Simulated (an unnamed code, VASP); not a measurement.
## GeSe in two plane-wave programs

Wanted: the spread between two codes on one cell, functional and k mesh. Of the first pair: The structure shown is the end of the unnamed-code relaxation below.

Method: plane waves, with VASP 6.6.1 beside it; PBEsol with D3(BJ), in the unnamed code.

**1. Set-up**

The structure is orthorhombic, space group Pnma (No. 62). Conventional cell: a = 10.437 Å, b = 3.810 Å, c = 4.103 Å, α = 90.00°, β = 90.00°, γ = 90.00°. Nearest to Ge lie 6 Se at 2.56 to 3.14 Å and 2 Ge at 3.16 Å. Nearest to Se lie 6 Ge at 2.56 to 3.14 Å. Farther neighbours and most contacts between anions are not listed.

Structure file:

```cif
data_structure
_symmetry_space_group_name_H-M 'Pnma'
_symmetry_Int_Tables_number 62
_cell_length_a 10.4374
_cell_length_b 3.8103
_cell_length_c 4.1027
_cell_angle_alpha 90.000
_cell_angle_beta 90.000
_cell_angle_gamma 90.000
_cell_volume 163.16
loop_
_atom_site_label
_atom_site_type_symbol
_atom_site_symmetry_multiplicity
_atom_site_Wyckoff_symbol
_atom_site_fract_x
_atom_site_fract_y
_atom_site_fract_z
_atom_site_occupancy
Ge1 Ge 4 c 0.11473 0.75000 0.90532 1
Se1 Se 4 c 0.85728 0.75000 0.50888 1
```

**2. The unnamed code: relaxation, PBEsol with D3(BJ)**

The unnamed code runs on its PAW soft_1 files.

This run makes the geometry at which the two programs are then compared.

input.yaml

```yaml
crystal:
  lattice:
    - [10.4333581436, 0.0, 0.0]
    - [0.0, 3.7970286951, 0.0]
    - [0.0, 0.0, 4.1186715557]
  atoms:
    - { symbol: Ge, position: [0.1158467855, 0.75, 0.9017633108] }
    - { symbol: Ge, position: [0.6158467855, 0.75, 0.5982366892] }
    - { symbol: Ge, position: [0.3841532145, 0.25, 0.4017633108] }
    - { symbol: Ge, position: [0.8841532145, 0.25, 0.0982366892] }
    - { symbol: Se, position: [0.8569704615, 0.75, 0.5079910388] }
    - { symbol: Se, position: [0.3569704615, 0.75, -0.0079910388] }
    - { symbol: Se, position: [0.6430295385, 0.25, 1.0079910388] }
    - { symbol: Se, position: [0.1430295385, 0.25, 0.4920089612] }
kpoints:
  mp_grid: { grid: [4, 8, 8] }
hamiltonian:
  xc: pbesol
  dispersion: d3bj
  pseudopotentials: { kind: paw, paw: { folder: soft_1 }, xc_functional: pbe }
scf:
  occupations: { method: gaussian, width: 0.01 }
output:
  forces: true
  stress: true
  eigenvalues: true
relax:
  adjacent_minimum: "off"
  f_tol: 0.001
  max_steps: 60
  cell: { stress_tol: 0.01, fix: [volume] }
```

The run is started by

```
$ dft run input.yaml --threads 4 --pin off --max-ram 16384MiB --backend cpu --events-out ev --progress --plain --runs-dir out
```

Numbers of over 12 decimals in the logs are rounded to 6 here.

The log of the run:

```text
Engine: dft, x86_64-unknown-linux-gnu
Pseudopotentials: kind: paw
Pseudopotential: Ge, paw, valence charge 14, recommended cutoff 420 eV (normal), soft_1/Ge.paw
Pseudopotential: Se, paw, valence charge 16, recommended cutoff 420 eV (normal), soft_1/Se.paw
Functional definition: PBEsol
  exchange = pbesol_x
  correlation = pbesol_c
Crystal: 8 atoms, lattice volume = 163.164 Å³
Basis set: ecut = 420 eV, 3211 PW (Γ), exchange–correlation on 144×54×60 points (8 copies of the dense FFT grid, shifted against one another)
Bands: 72, of which v1, the nominal top of the filled ones, is band 60 counted from 1 (59 counted from 0)
Symmetry: 8 space group operations
Space group: Pnma (ITA 62), of the structure as read, at distance tolerance 5.5e-5 Å
k-points: 75 of 256
Non-local potential: Ge, projectors of the file, l = 0: 2, l = 1: 2, l = 2: 3, l = 3: 1
Non-local potential: Se, projectors of the file, l = 0: 2, l = 1: 2, l = 2: 3, l = 3: 1
PAW form: soft (Blöchl's): semilocal exchange-correlation on the pseudo side does not see the compensation charge
PAW frozen core: Ge, regenerated for the run's functional, and the local potential with it (the file was generated under x = pbe(κ = 0.804, μ = 0.219515), c = pbe(β = 0.066725))
PAW frozen core: Se, regenerated for the run's functional, and the local potential with it (the file was generated under x = pbe(κ = 0.804, μ = 0.219515), c = pbe(β = 0.066725))
PAW one-centre angular grid: Ge, 590 points (default); XC on 64 Gauss nodes
PAW one-centre angular grid: Se, 590 points (default); XC on 64 Gauss nodes
Initial density: superposition of atomic densities (chi_scale 0.1, normalization cell, long waves kept (reshape's long-wave potential 0.02 eV rms))
Initial wavefunctions: pseudopotential atomic-orbital guess
Functional: x = pbesol(κ = 0.804, μ = 0.123457), c = pbesol(β = 0.046)
SCF iter   1: F=—  HF=-38716.391958 eV  |F-HF|=—  |Δ(HF+E_count)|=         —  Δρ=3.85e-2  dr2=3.52e0  ethr=3.10e-3  ⟨swp⟩=6.1  Hψ=17732  notcnv=0
preconditioner: auto → Resta (q_TF=auto, 2.592 Å⁻¹)  ε∞=4.7  [insulator: Δε(μ)=0.062 eV  Ē_g=9.540 eV  σ=0.010 eV  W_gap=0.81  n_scr=56 (ndim 8)  ℏωp=18.4 eV  f_vac=0.000  D(μ)=1.74/eV (n_scr^D=4)  ε∞_Penn≈4.7]
SCF iter   2: F=—  HF=-38715.467412 eV  |F-HF|=—  |Δ(HF+E_count)|=   9.25e-1  Δρ=1.76e-2  dr2=4.78e-1  ethr=2.93e-3  ⟨swp⟩=2.7  Hψ=8105  notcnv=0  defer=449
SCF iter   3: F=—  HF=-38715.296559 eV  |F-HF|=—  |Δ(HF+E_count)|=   1.71e-1  Δρ=6.59e-3  dr2=5.53e-2  ethr=3.98e-4  ⟨swp⟩=2.6  Hψ=9064  notcnv=0  defer=449
SCF iter   4: F=—  HF=-38715.281379 eV  |F-HF|=—  |Δ(HF+E_count)|=   1.52e-2  Δρ=2.15e-3  dr2=6.85e-3  ethr=4.61e-5  ⟨swp⟩=3.0  Hψ=8797  notcnv=0  defer=449
SCF iter   5: F=—  HF=-38715.281997 eV  |F-HF|=—  |Δ(HF+E_count)|=   6.19e-4  Δρ=4.76e-4  dr2=4.78e-4  ethr=5.71e-6  ⟨swp⟩=2.0  Hψ=8402  notcnv=0  defer=449
SCF iter   6: F=—  HF=-38715.281876 eV  |F-HF|=—  |Δ(HF+E_count)|=   1.21e-4  Δρ=2.35e-4  dr2=7.18e-5  ethr=3.98e-7  ⟨swp⟩=2.0  Hψ=9480  notcnv=0  defer=449
SCF iter   7: F=—  HF=-38715.281849 eV  |F-HF|=—  |Δ(HF+E_count)|=   2.72e-5  Δρ=5.13e-5  dr2=4.51e-6  ethr=5.98e-8  ⟨swp⟩=2.0  Hψ=9883  notcnv=0  defer=449
SCF iter   8: F=—  HF=-38715.281852 eV  |F-HF|=—  |Δ(HF+E_count)|=   2.39e-6  Δρ=9.01e-6  dr2=1.42e-7  ethr=3.76e-9  ⟨swp⟩=2.0  Hψ=6262  notcnv=0  defer=449
SCF iter   9: F=-38715.281852 eV  HF=-38715.281852 eV  |F-HF|=1.22e-9  |Δ(HF+E_count)|=   6.31e-8  Δρ=1.62e-6  dr2=3.38e-9  ethr=8.33e-11  ⟨swp⟩=9.9  Hψ=22794  notcnv=0
SCF 1 converged in 9 iterations: F = -38715.281852 eV  dr2 = 3.38e-9
  greatest PAW one-centre occupation: 1.000 electrons in one spin orbital (limit 2), on the Se atom at site 6 (counted from 0), in its partial waves of l = 2
relax step   1: F+E_penalty+E_count = -38715.28185159 eV  Δ(F+E_penalty+E_count) = +0.000e0 eV  max|allowed force component| = 1.003e-1 eV/Å  Δτ_max = 0.0000 Å  P = +1.400 GPa  Ω = 163.164 Å³  fix = [volume]  reactions: volume +1.400 GPa  (9 SCF iters, dr2 threshold 1.00e-7 eV, accepted)
Basis set: ecut = 420 eV, 3203 PW (Γ), exchange–correlation on 144×54×60 points (8 copies of the dense FFT grid, shifted against one another)
Initial density: handed on by an earlier stage of this run
Initial wavefunctions: those handed on with the density
iter 1 solved again at ethr=5.97e-6 eV; its pass at ethr=3.10e-3 eV (dr2=7.16e-3 eV) is discarded
[...]
preconditioner: auto → Resta (q_TF=auto, 2.592 Å⁻¹)  ε∞=2.9  [insulator: Δε(μ)=0.082 eV  Ē_g=18.947 eV  σ=0.010 eV  W_gap=1.00  n_scr=56 (ndim 8)  ℏωp=26.0 eV  f_vac=0.000  D(μ)=0.00/eV (n_scr^D=0)  ε∞_Penn≈2.9]
[...]
Initial wavefunctions: pseudopotential atomic-orbital guess (no wavefunctions were taken with the density)
[...]
preconditioner: auto → Resta (q_TF=auto, 2.592 Å⁻¹)  ε∞=2.9  [insulator: Δε(μ)=0.034 eV  Ē_g=18.965 eV  σ=0.010 eV  W_gap=0.98  n_scr=56 (ndim 8)  ℏωp=26.0 eV  f_vac=0.000  D(μ)=0.09/eV (n_scr^D=0)  ε∞_Penn≈2.9]
[...]
SCF iter   4: F=—  HF=-38715.287612 eV  |F-HF|=—  |Δ(HF+E_count)|=  4.58e-10  Δρ=1.32e-7  dr2=1.60e-11  ethr=1.00e-12  ⟨swp⟩=2.1  Hψ=7869  notcnv=0
iter 5 did not close the SCF: its close was put off for the readings that it lacked (scf_convergence_deferred on its scf_iter line)
SCF iter   5: F=-38715.287612 eV  HF=-38715.287612 eV  |F-HF|=2.91e-11  |Δ(HF+E_count)|=    0.00e0  Δρ=5.34e-8  dr2=2.26e-12  ethr=1.00e-12  ⟨swp⟩=1.0  Hψ=5400  notcnv=0
iter 6 did not close the SCF: its close was put off for the readings that it lacked (scf_convergence_deferred on its scf_iter line)
SCF iter   6: F=-38715.287612 eV  HF=-38715.287612 eV  |F-HF|=7.28e-12  |Δ(HF+E_count)|=  7.28e-12  Δρ=8.68e-9  dr2=1.37e-13  ethr=1.00e-12  ⟨swp⟩=1.0  Hψ=5400  notcnv=0
iter 7 did not close the SCF: its close was put off for the readings that it lacked (scf_convergence_deferred on its scf_iter line)
SCF iter   7: F=-38715.287612 eV  HF=-38715.287612 eV  |F-HF|=7.28e-12  |Δ(HF+E_count)|=  7.28e-12  Δρ=2.46e-9  dr2=8.07e-15  ethr=1.00e-12  ⟨swp⟩=1.0  Hψ=5400  notcnv=0
iter 8 did not close the SCF: its close was put off for the readings that it lacked (scf_convergence_deferred on its scf_iter line)
SCF iter   8: F=-38715.287612 eV  HF=-38715.287612 eV  |F-HF|=7.28e-12  |Δ(HF+E_count)|=  7.28e-12  Δρ=8.88e-10  dr2=1.09e-15  ethr=1.00e-12  ⟨swp⟩=1.0  Hψ=5400  notcnv=0
SCF iter   9: F=-38715.287612 eV  HF=-38715.287612 eV  |F-HF|=7.28e-12  |Δ(HF+E_count)|=  7.28e-12  Δρ=2.02e-10  dr2=5.17e-17  ethr=1.00e-12  ⟨swp⟩=2.0  Hψ=15461  notcnv=0
SCF 8 converged in 9 iterations: F = -38715.287612 eV  dr2 = 5.17e-17
relax step   8: F+E_penalty+E_count = -38715.28761207 eV  Δ(F+E_penalty+E_count) = -7.493e-6 eV  max|allowed force component| = 4.839e-4 eV/Å  Δτ_max = 0.0000 Å  P = +0.859 GPa  Ω = 163.164 Å³  fix = [volume]  reactions: volume +0.859 GPa  stress off target by 7.63e-3 GPa on what of the cell is left free  SCF on the basis re-selected at this cell (its energy is not comparable with the rows above)  (9 SCF iters)
basis re-selected at this cell: Δ(F+E_penalty+E_count) = -7.493e-6 eV, ΔP = -0.001 GPa vs the last step (what re-selecting the basis moved, of the pressure what is left beyond the Pulay correction that the steps carried, after the strain that the cell walked since its last selection, with what the two solves' SCF thresholds leave and, on support functions, any second-order correction that the steps lacked; it is no m [...]
SCF converged after 9 iterations
Free energy (F): -38715.287612 eV
Harris-Foulkes:  -38715.287612 eV  (|F-HF|=7.28e-12)
Internal energy: -38715.287608 eV  (E = F + TS)
E sigma→0 (E₀):  -38715.287610 eV
Entropy (-TS):   -0.000005 eV (-0.001 meV/atom)
Fermi energy:    10.240540 eV
--- Per-component energies (eV) ---
  E_band       = -1934.487020
  E_kinetic    = 814.841039
  E_local      = -17651.516490  (includes V_loc(G=0)·N_el)
  E_nonlocal   = -551.538480
  E_hartree    = 8981.711893
  E_xc         = -628.054804
  E_vxc        = -627.931327  (∫ρ·V_xc dr)
  E_paw        = -16211.423576  (= ΣΔE_a)
  E_vpaw       = -1881.764039  (= ΣTr[D̂ρ^β])
  E_aug_tail   = -0.001508  (compensation charges beyond the density's cutoff)
  E_ewald      = -13474.337243
  E_disp       = -2.673995  (pairwise vdW)
  E_core_change = 7.705558  (= ΣΔE_core)
  E_smearing   = -0.000005  (= −TS)
  E_closure    = -0.000000  (closes the sum)
  Σ components = -38715.287612   (vs F -38715.287612, Δ=0.00e0)
--- Forces (eV/Å), atoms counted from 1 ---
  atom   1  Ge    -0.00032826    -0.00000000    -0.00002687
  atom   2  Ge    -0.00032826     0.00000000     0.00002687
  atom   3  Ge     0.00032826    -0.00000000    -0.00002687
  atom   4  Ge     0.00032826     0.00000000     0.00002687
  atom   5  Se     0.00048394    -0.00000000    -0.00024846
  atom   6  Se     0.00048394     0.00000000     0.00024846
  atom   7  Se    -0.00048394    -0.00000000    -0.00024846
  atom   8  Se    -0.00048394     0.00000000     0.00024846
  max |Σ_I F_I| component: 8.67e-19 eV/Å
--- Stress (GPa, compression-positive) ---
        0.866635      -0.000000      -0.000000
       -0.000000       0.854242      -0.000000
       -0.000000      -0.000000       0.856149
  P = ⅓ Tr σ = 0.8590 GPa (8.590 kbar)
--- Band table (eV; the first three rows and the last of 75) ---
  k-point 0: bands = [... 56 lower, 8.5043, 8.7000, 9.1316, 9.6439, 10.2573, 12.8804, 12.9290, 12.9332, ... 8 higher]
  k-point 1: bands = [... 56 lower, 8.5431, 8.9241, 9.0595, 9.6792, 10.2601, 12.5101, 12.9481, 13.0637, ... 8 higher]
  k-point 2: bands = [... 56 lower, 8.5936, 8.8575, 9.6094, 9.7951, 10.5746, 11.5594, 12.0056, 12.1605, ... 8 higher]
  k-point 74: bands = [... 56 lower, 8.3524, 8.3524, 8.3524, 8.3524, 12.3137, 12.3137, 12.3137, 12.3137, ... 8 higher]
--- Relaxed structure (7 steps of the walk, 7 accepted, 1 SCFs on fresh bases) ---
  F+E_penalty+E_count = -38715.28761207 eV   max|allowed force component| = 4.839e-4 eV/Å   (the final SCF, on the basis selected at the relaxed cell)
  cell:  # Å, volume = 163.1643 Å³
    - [10.437436, 0, 0]
    - [0, 3.810333, 0]
    - [0, 0, 4.102687]
  atoms:
    - { symbol: Ge, position: [0.114725, 0.750000, 0.905320] }
    - { symbol: Ge, position: [0.614725, 0.750000, 0.594680] }
    - { symbol: Ge, position: [0.385275, 0.25, 0.405320] }
    - { symbol: Ge, position: [0.885275, 0.25, 0.094680] }
    - { symbol: Se, position: [0.857278, 0.750000, 0.508882] }
    - { symbol: Se, position: [0.357278, 0.750000, -0.00888245] }
    - { symbol: Se, position: [0.642722, 0.25, 1.008882] }
    - { symbol: Se, position: [0.142722, 0.25, 0.491118] }
```

The job ended after 85 s (4 threads of Intel Xeon Platinum 8488C (Sapphire Rapids), shared host; peak memory 1.1 GiB).

(Continued in part 2 of 3.)

[Lines on the potential files, build, host, timing and source positions are cut from VASP's logs without a mark.]

[Logs are printed without paths, hosts, clocks, repeated set-up lines and the standing remarks that a program may print on its own settings, such as how far it seeks lower states.]

[Hosts, paths, dates, database ids (printed as entryN), source tags and the programs' standing remarks are cut or masked in the printed files.]

[VASP runs that did not converge can be left out without a line of their own.]
